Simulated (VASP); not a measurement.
# BaHg (Pm-3m) in VASP: notebook

The runs below take BaHg through single point, with PBEsol.

Everything below comes from runs of VASP 6.6.1. Logs are shortened: lines on timing, memory, paths and dates and some standing lists are left out, and cuts for length are marked.

## (1) The cell of the first run

It takes space group Pm-3m (No. 221, cubic). The conventional cell has a = 4.090 Å, b = 4.090 Å, c = 4.090 Å, α = 90.00°, β = 90.00°, γ = 90.00°. Ba (site symmetry m-3m) has 8 Hg at 3.54 Å and 6 Ba at 4.09 Å within 4.7 Å. Hg (site symmetry m-3m) has 8 Ba at 3.54 Å and 6 Hg at 4.09 Å within 4.7 Å.

## (2) Single point, PBEsol

Input file INCAR:

```
ALGO = Normal ; EDIFF = 1E-6
ENCUT = 550 ; GGA = PS
GGA_COMPAT = F ; ISIF = 2
ISMEAR = -1 ; LASPH = T
LCHARG = T ; LELF = T
LREAL = F ; LVHAR = T
LWAVE = F ; NBANDS = 22
NELM = 120 ; PREC = Accurate
SIGMA = 0.1
```

Input file KPOINTS:

```
k-points
0
Gamma
  12 12 12
```

Input file POSCAR:

```
BaHg
1.0
    4.0904542651      0.0000000000      0.0000000000
    0.0000000000      4.0904542651      0.0000000000
    0.0000000000      0.0000000000      4.0904542651
Ba Hg
1 1
Direct
    0.0000000000      0.0000000000      0.0000000000
    0.5000000000      0.5000000000      0.5000000000
```

Potentials or basis: VASP PAW PBE potentials, release 64 (Ba_sv, Hg_sv_GW).

Launch:

```bash
$ cat potpaw_PBE.64/Ba_sv/POTCAR potpaw_PBE.64/Hg_sv_GW/POTCAR > POTCAR
$ mpirun -np 1 vasp_std > vasp.out
```

OUTCAR:

```text
EDIFF = 1E-6
   ENCUT = 550
   GGA = PS
   ISIF = 2
   ISMEAR = -1
   LASPH = T
   LREAL = F
   NELM = 120
   PREC = Accurate

 ion  position               nearest neighbor table
   1  0.000  0.000  0.000-   2 3.54   2 3.54   2 3.54   2 3.54   2 3.54   2 3.54   2 3.54   2 3.54

   2  0.500  0.500  0.500-   1 3.54   1 3.54   1 3.54   1 3.54   1 3.54   1 3.54   1 3.54   1 3.54

  LATTYP: Found a simple cubic cell.
 ALAT       =     4.0904542651

  Lattice vectors:

 A1 = (   4.0904542651,   0.0000000000,   0.0000000000)
 A2 = (   0.0000000000,   4.0904542651,   0.0000000000)
 A3 = (   0.0000000000,   0.0000000000,   4.0904542651)

Analysis of symmetry for initial positions (statically):
=====================================================================
 Subroutine PRICEL returns:
 Original cell was already a primitive cell.

 Routine SETGRP: Setting up the symmetry group for a
 simple cubic supercell.

 Subroutine GETGRP returns: Found 48 space group operations
 (whereof 48 operations were pure point group operations)
 out of a pool of 48 trial point group operations.

The static configuration has the point symmetry O_h .

Analysis of symmetry for dynamics (positions and initial velocities):
=====================================================================
 Subroutine PRICEL returns:
 Original cell was already a primitive cell.

 Routine SETGRP: Setting up the symmetry group for a
 simple cubic supercell.

 Subroutine GETGRP returns: Found 48 space group operations
 (whereof 48 operations were pure point group operations)
 out of a pool of 48 trial point group operations.

The dynamic configuration has the point symmetry O_h .

 Subroutine INISYM returns: Found 48 space group operations
 (whereof 48 operations are pure point group operations),
 and found     1 'primitive' translations

----------------------------------------------------------------------------------------

                                     Primitive cell

  volume of cell :      68.4407

  direct lattice vectors                    reciprocal lattice vectors
     4.090454265  0.000000000  0.000000000     0.244471625  0.000000000  0.000000000
     0.000000000  4.090454265  0.000000000     0.000000000  0.244471625  0.000000000
     0.000000000  0.000000000  4.090454265     0.000000000  0.000000000  0.244471625

  length of vectors
     4.090454265  4.090454265  4.090454265     0.244471625  0.244471625  0.244471625

  position of ions in fractional coordinates (direct lattice)
     0.000000000  0.000000000  0.000000000
     0.500000000  0.500000000  0.500000000

  ion indices of the primitive-cell ions
   primitive index   ion index
                 1           1
                 2           2

----------------------------------------------------------------------------------------

 KPOINTS: k-points

Automatic generation of k-mesh.
 Grid dimensions read from file:
 generate k-points for:   12   12   12

 Generating k-lattice:

  Cartesian coordinates                     Fractional coordinates (reciprocal lattice)
     0.020372635  0.000000000  0.000000000     0.083333333  0.000000000  0.000000000
     0.000000000  0.020372635  0.000000000     0.000000000  0.083333333  0.000000000
     0.000000000  0.000000000  0.020372635     0.000000000  0.000000000  0.083333333

  Length of vectors
     0.020372635  0.020372635  0.020372635

  Shift w.r.t. Gamma in fractional coordinates (k-lattice)
     0.000000000  0.000000000  0.000000000

 Subroutine IBZKPT returns following result:
 ===========================================

 Found     84 irreducible k-points:

 Following reciprocal coordinates:
            Coordinates               Weight
  0.000000  0.000000  0.000000      1.000000
  0.083333  0.000000  0.000000      6.000000
  0.166667  0.000000  0.000000      6.000000
  0.250000  0.000000  0.000000      6.000000
  0.333333  0.000000  0.000000      6.000000
  0.416667  0.000000  0.000000      6.000000
[... 16 lines left out ...]
  0.333333  0.333333  0.000000     12.000000
  0.416667  0.333333  0.000000     24.000000
 [... further k-points ...]
   k-points           NKPTS =     84   k-points in BZ     NKDIM =     84   number of bands    NBANDS=     22
   number of dos      NEDOS =    301   number of ions     NIONS =      2
   total plane-waves  NPLWV =  32768
   dimension x,y,z NGX =    32 NGY =   32 NGZ =   32
   dimension x,y,z NGXF=    64 NGYF=   64 NGZF=   64
   ions per type =               1   1
   NGX,Y,Z   is equivalent  to a cutoff of  13.01, 13.01, 13.01 a.u.
   NGXF,Y,Z  is equivalent  to a cutoff of  26.01, 26.01, 26.01 a.u.
 SYSTEM =  unknown system
   PREC   = accura    normal or accurate (medium, high low for compatibility)
   ISTART =      0    job   : 0-new  1-cont  2-samecut
   ICHARG =      2    charge: 1-file 2-atom 10-const
   ISPIN  =      1    spin polarized calculation?
   LNONCOLLINEAR =      F non collinear calculations
   LSORBIT =      F    spin-orbit coupling
   LASPH  =      T    aspherical Exc in radial PAW
   ENCUT  =  550.0 eV  40.42 Ry    6.36 a.u.   7.82  7.82  7.82*2*pi/ulx,y,z
   NELM   =    120;   NELMIN=  2; NELMDL= -5     # of ELM steps
   EDIFF  = 0.1E-05   stopping-criterion for ELM
   LREAL  =      F    real-space projection
   EDIFFG = 0.1E-04   stopping-criterion for IOM
   NSW    =      0    number of steps for IOM
   IBRION =     -1    ionic relax: 0-MD 1-quasi-New 2-CG
   NFREE  =      0    steps in history (QN), initial steepest desc. (CG)
   ISIF   =      2    stress and relaxation
   ISYM   =      2    0-nonsym 1-usesym 2-fastsym
   POTIM  = 0.5000    time-step for ionic-motion
   TEBEG  =    0.0;   TEEND  =   0.0 temperature during run
   PSTRESS=    0.0 pullay stress
   NELECT =      30.0000    total number of electrons
   NUPDOWN=      -1.0000    fix difference up-down
   EMIN   =  10.00;   EMAX   =-10.00  energy-range for DOS
   EFERMI =   0.00;   METHOD = LEGACY
   ISMEAR =    -1;   SIGMA  =   0.10  broadening in eV -4-tet -1-fermi 0-gaus
   EFERMI_NEDOS =   21; number of points for ismear=-14 and -15
   IALGO  =     38    algorithm
   IMIX   =      4    mixing-type and parameters
     AMIX     =   0.40;   BMIX     =  1.00
     AMIX_MAG =   1.60;   BMIX_MAG =  1.00
  volume/ion in A,a.u.               =      34.22       230.93
  Fermi-wavevector in a.u.,A,eV,Ry     =   1.243589  2.350043 21.041611  1.546515
  Thomas-Fermi vector in A             =   2.377894
   LORBIT       =      0    0 simple, 1 ext, 2 COOP (PROOUT), +10 PAW based schemes
   GGA     = PS    functional components
   LHFCALC =     F    Hartree Fock is set to
   AEXX    =    0.0000 exact exchange contribution
   IVDW    =     0    specifies the selected vdW correction
   LEPSILON=     F    determine dielectric tensor
   LRPA    =     F    only Hartree local field effects (RPA)
 non-spin polarized calculation
  energy-cutoff  :      550.00
  volume of cell :       68.44
 maximum number of plane-waves:      2017
 NGX is ok and might be reduce to    32
   NGX = 15   NGY = 15   NGZ = 15

 number of electron      29.9999993 magnetization

 Free energy of the ion-electron system (eV)
  ---------------------------------------------------
  ext. energy  EPLUGINS =         0.00000000
  ---------------------------------------------------
  free energy    TOTEN  =        -3.85536627 eV

  energy without entropy =       -3.80704514  energy(sigma->0) =       -3.83120571

 E-fermi :   3.9113     XC(G=0):  -9.6712

 val. band max:        3.9067156594   @ k =   0.2500   0.1667   0.0000
 cond. band min:       3.9254476088   @ k =   0.5000   0.4167   0.1667
 fundamental gap:      0.0187319493
 Fermi energy:         3.9112665029

 k-point     1 :       0.0000    0.0000    0.0000
  band No.  band energies     occupation
      1    -111.5187      2.00000
      2     -59.7853      2.00000
      3     -59.7853      2.00000
      4     -59.7853      2.00000
      5     -24.3889      2.00000
      6      -9.3689      2.00000
[... 14 lines left out ...]
     21       8.9876      0.00000
     22       8.9876      0.00000

 k-point     2 :       0.0833    0.0000    0.0000
  band No.  band energies     occupation
      1    -111.5187      2.00000
      2     -59.7854      2.00000
      3     -59.7853      2.00000
      4     -59.7853      2.00000
      5     -24.3859      2.00000
      6      -9.4205      2.00000
[... 14 lines left out ...]
     21       9.4671      0.00000
     22       9.4671      0.00000

 k-point     3 :       0.1667    0.0000    0.0000
  band No.  band energies     occupation
      1    -111.5187      2.00000
      2     -59.7854      2.00000
      3     -59.7853      2.00000
      4     -59.7853      2.00000
      5     -24.3776      2.00000
      6      -9.5566      2.00000
[... 14 lines left out ...]
     21      10.2322      0.00000
     22      10.2322      0.00000

 k-point     4 :       0.2500    0.0000    0.0000
  band No.  band energies     occupation
      1    -111.5187      2.00000
      2     -59.7855      2.00000
      3     -59.7853      2.00000
      4     -59.7853      2.00000
      5     -24.3663      2.00000
      6      -9.7324      2.00000
[... 14 lines left out ...]
     21      11.0330      0.00000
     22      11.0330      0.00000

 k-point     5 :       0.3333    0.0000    0.0000
  band No.  band energies     occupation
      1    -111.5187      2.00000
      2     -59.7857      2.00000
      3     -59.7853      2.00000
      4     -59.7853      2.00000
      5     -24.3549      2.00000
      6      -9.8982      2.00000
[... 417 lines left out ...]
 k-point    22 :       0.5000    0.2500    0.0000
  band No.  band energies     occupation
      1    -111.5187      2.00000
      2     -59.7857      2.00000
      3     -59.7855      2.00000
      4     -59.7853      2.00000
      5     -24.3229      2.00000
      6      -9.9723      2.00000
[... 14 lines left out ...]
     21      10.0968      0.00000
     22      11.4659      0.00000

 k-point    23 :       0.3333    0.3333    0.0000
  band No.  band energies     occupation
      1    -111.5187      2.00000
      2     -59.7857      2.00000
      3     -59.7856      2.00000
      4     -59.7853      2.00000
      5     -24.3232      2.00000
      6      -9.8168      2.00000
[... 14 lines left out ...]
     21       9.3006      0.00000
     22      11.2731      0.00000

 k-point    24 :       0.4167    0.3333    0.0000
  band No.  band energies     occupation
      1    -111.5187      2.00000
      2     -59.7857      2.00000
      3     -59.7856      2.00000
      4     -59.7853      2.00000
      5     -24.3155      2.00000
      6      -9.8945      2.00000
[... 14 lines left out ...]
     21       9.5050      0.00000
     22      10.7942      0.00000

 [... further k-points ...]

------------------------ aborting loop because EDIFF is reached ----------------------------------------

  FORCE on cell =-STRESS in cart. coord.  units (eV):
  Direction    XX          YY          ZZ          XY          YZ          ZX
  --------------------------------------------------------------------------------------
  -------------------------------------------------------------------------------------
  Total        0.1230153      0.1230153      0.1230153      0.0000000     -0.0000000     -0.0000000
  in kB        2.8797530      2.8797530      2.8797530      0.0000000     -0.0000000     -0.0000000
  external PRESSURE =       2.8797530 kB  Pullay stress =       0.0000000 kB

 VOLUME and BASIS-vectors are now :
 -----------------------------------------------------------------------------
  energy-cutoff  :      550.00
  volume of cell :       68.44
      direct lattice vectors                 reciprocal lattice vectors
     4.090454265  0.000000000  0.000000000     0.244471625  0.000000000  0.000000000
     0.000000000  4.090454265  0.000000000     0.000000000  0.244471625  0.000000000
     0.000000000  0.000000000  4.090454265     0.000000000  0.000000000  0.244471625

 POSITION                                       TOTAL-FORCE (eV/Angst)
 -----------------------------------------------------------------------------------
      0.00000      0.00000      0.00000         0.000000      0.000000      0.000000
      2.04523      2.04523      2.04523         0.000000      0.000000      0.000000
 -----------------------------------------------------------------------------------
    total drift:                                0.000000      0.000000     -0.000000

  FREE ENERGIE OF THE ION-ELECTRON SYSTEM (eV)
  ---------------------------------------------------
  free  energy   TOTEN  =        -3.8553662724 eV

  energy  without entropy=       -3.8070451416  energy(sigma->0) =       -3.83120571
```

Run time: 64 s. Hardware: 1 thread of Intel Xeon Platinum 8375C at 2.90GHz (Ice Lake), shared host; peak memory 0.31 GiB.

Results:

```
Free energy            : -3.8554 eV
Pressure               : 0.3 GPa
Band gap on the k mesh : zero (bands 15 and 16 overlap by 2.24 eV)
```

Levels at points of the mesh, in eV from the Fermi level:
```
           k point  band 11  band 12  band 13  band 14  band 15  band 16  band 17  band 18  band 19  band 20
(0.00, 0.00, 0.00)    -7.04    -7.04    -7.04    -6.34     0.80     0.80     4.12     4.12     4.12     5.08
(0.50, 0.00, 0.00)    -7.03    -7.01    -6.98    -4.24    -2.07     0.91     1.59     1.59     4.97     6.21
(0.50, 0.50, 0.00)    -7.16    -7.16    -6.83    -4.56     0.72     0.72     1.27     3.60     3.60     5.12
(0.50, 0.50, 0.50)    -7.03    -6.82    -6.82    -2.94    -1.36    -1.36    -1.36     6.33     6.33     6.33
```

Caveat: the PAW data sets were made with another functional, which shifts forces and pressure a little; spin-orbit coupling is left out, which moves the levels of the heavy elements.

## (3) Single point, PBEsol

This run uses another cell than the first one, of 30.68 Å³/atom.

Input file INCAR:

```
  PREC = Accurate
  ENCUT = 550
  EDIFF = 1E-6
  ISMEAR = -1
  SIGMA = 0.1
  LREAL = False
  LASPH = True
  NELM = 120
  ALGO = Normal
  ISIF = 2
  LWAVE = False
  LCHARG = False
  GGA = PS
  NBANDS = 22
  GGA_COMPAT = False
```

Input file KPOINTS:

```
regular mesh
0
Gamma
  12 12 12
```

Input file POSCAR:

```
BaHg
1.0
    3.9443528156      0.0000000000      0.0000000000
    0.0000000000      3.9443528156      0.0000000000
    0.0000000000      0.0000000000      3.9443528156
Ba Hg
1 1
Direct
    0.0000000000      0.0000000000      0.0000000000
    0.5000000000      0.5000000000      0.5000000000
```

Potentials or basis: VASP PAW PBE potentials, release 64 (Ba_sv, Hg_sv_GW).

Launch:

```bash
$ cat potpaw_PBE.64/Ba_sv/POTCAR potpaw_PBE.64/Hg_sv_GW/POTCAR > POTCAR
$ mpirun -np 1 vasp_std > vasp.out
```

It took 53 s on 1 thread of AMD EPYC 9R45 (Zen 5), shared host; peak memory 0.26 GiB.

It converged, with:

| Quantity | Value |
| --- | --- |
| Free energy | -3.7527 eV |
| Pressure | 4.5 GPa |
| Band gap on the k mesh | zero (bands 15 and 16 overlap by 2.62 eV) |

Levels at points of the mesh, in eV from the Fermi level:
| k point | band 12 | band 13 | band 14 | band 15 | band 16 | band 17 | band 18 | band 19 |
| --- | --- | --- | --- | --- | --- | --- | --- | --- |
| (0.00, 0.00, 0.00) | -7.23 | -7.23 | -6.67 | 0.77 | 0.77 | 4.53 | 4.53 | 4.53 |
| (0.50, 0.00, 0.00) | -7.18 | -7.15 | -4.16 | -2.22 | 0.78 | 1.58 | 1.58 | 5.37 |
| (0.50, 0.50, 0.00) | -7.39 | -6.96 | -4.77 | 0.92 | 0.92 | 1.41 | 3.90 | 3.90 |
| (0.50, 0.50, 0.50) | -6.95 | -6.95 | -2.87 | -1.68 | -1.68 | -1.68 | 7.20 | 7.20 |

Caveat: the cell stands under pressure; the PAW data sets were made with another functional, which shifts forces and pressure a little; spin-orbit coupling is left out, which moves the levels of the heavy elements.

## (4) Single point, PBEsol

This run uses another cell than the first one, of 27.67 Å³/atom.

Input file INCAR:

```
PREC     = Accurate       # precision mode
ENCUT    = 550            # plane-wave cutoff, eV
EDIFF    = 1E-6           # SCF threshold, eV
ISMEAR   = -1             # smearing method
SIGMA    = 0.1            # smearing width, eV
LREAL    = F              # projectors in reciprocal space
LASPH    = T              # aspherical terms in the spheres
NELM     = 120            # most SCF steps
ALGO     = Normal         # electronic algorithm
ISIF     = 2              # what is computed and relaxed
LWAVE    = F              # write WAVECAR
LCHARG   = F              # write CHGCAR
GGA      = PS             # functional
NBANDS   = 22             # bands
GGA_COMPAT= F
```

KPOINTS is that of step 3.

Input file POSCAR:

```
BaHg
1.0
    3.8107568441      0.0000000000      0.0000000000
    0.0000000000      3.8107568441      0.0000000000
    0.0000000000      0.0000000000      3.8107568441
Ba Hg
1 1
Direct
    0.0000000000      0.0000000000      0.0000000000
    0.5000000000      0.5000000000      0.5000000000
```

Launch:

```bash
$ cat potpaw_PBE.64/Ba_sv/POTCAR potpaw_PBE.64/Hg_sv_GW/POTCAR > POTCAR
$ mpirun -np 1 vasp_std > vasp.out
```

Run time: 1.7 min. Hardware: 1 thread of AMD EPYC 7R43 (Zen 3), shared host; peak memory 0.25 GiB.

It converged, with:

| Quantity | Value |
| --- | --- |
| Free energy | -3.4677 eV |
| Pressure | 10.9 GPa |
| Band gap on the k mesh | zero (bands 15 and 16 overlap by 3.18 eV) |

Levels at points of the mesh, in eV from the Fermi level:
| k point | band 13 | band 14 | band 15 | band 16 | band 17 | band 18 |
| --- | --- | --- | --- | --- | --- | --- |
| (0.00, 0.00, 0.00) | -7.45 | -6.99 | 0.72 | 0.72 | 4.98 | 4.98 |
| (0.50, 0.00, 0.00) | -7.32 | -4.02 | -2.36 | 0.61 | 1.55 | 1.55 |
| (0.50, 0.50, 0.00) | -7.12 | -4.99 | 1.15 | 1.15 | 1.53 | 4.20 |
| (0.50, 0.50, 0.50) | -7.11 | -2.81 | -2.03 | -2.03 | -2.03 | 8.03 |

Caveat: the cell stands under pressure; the PAW data sets were made with another functional, which shifts forces and pressure a little; spin-orbit coupling is left out, which moves the levels of the heavy elements.

(Continued in part 2 of 2.)

The gap in the log of VASP goes by the Fermi energy; the results here count the filled bands.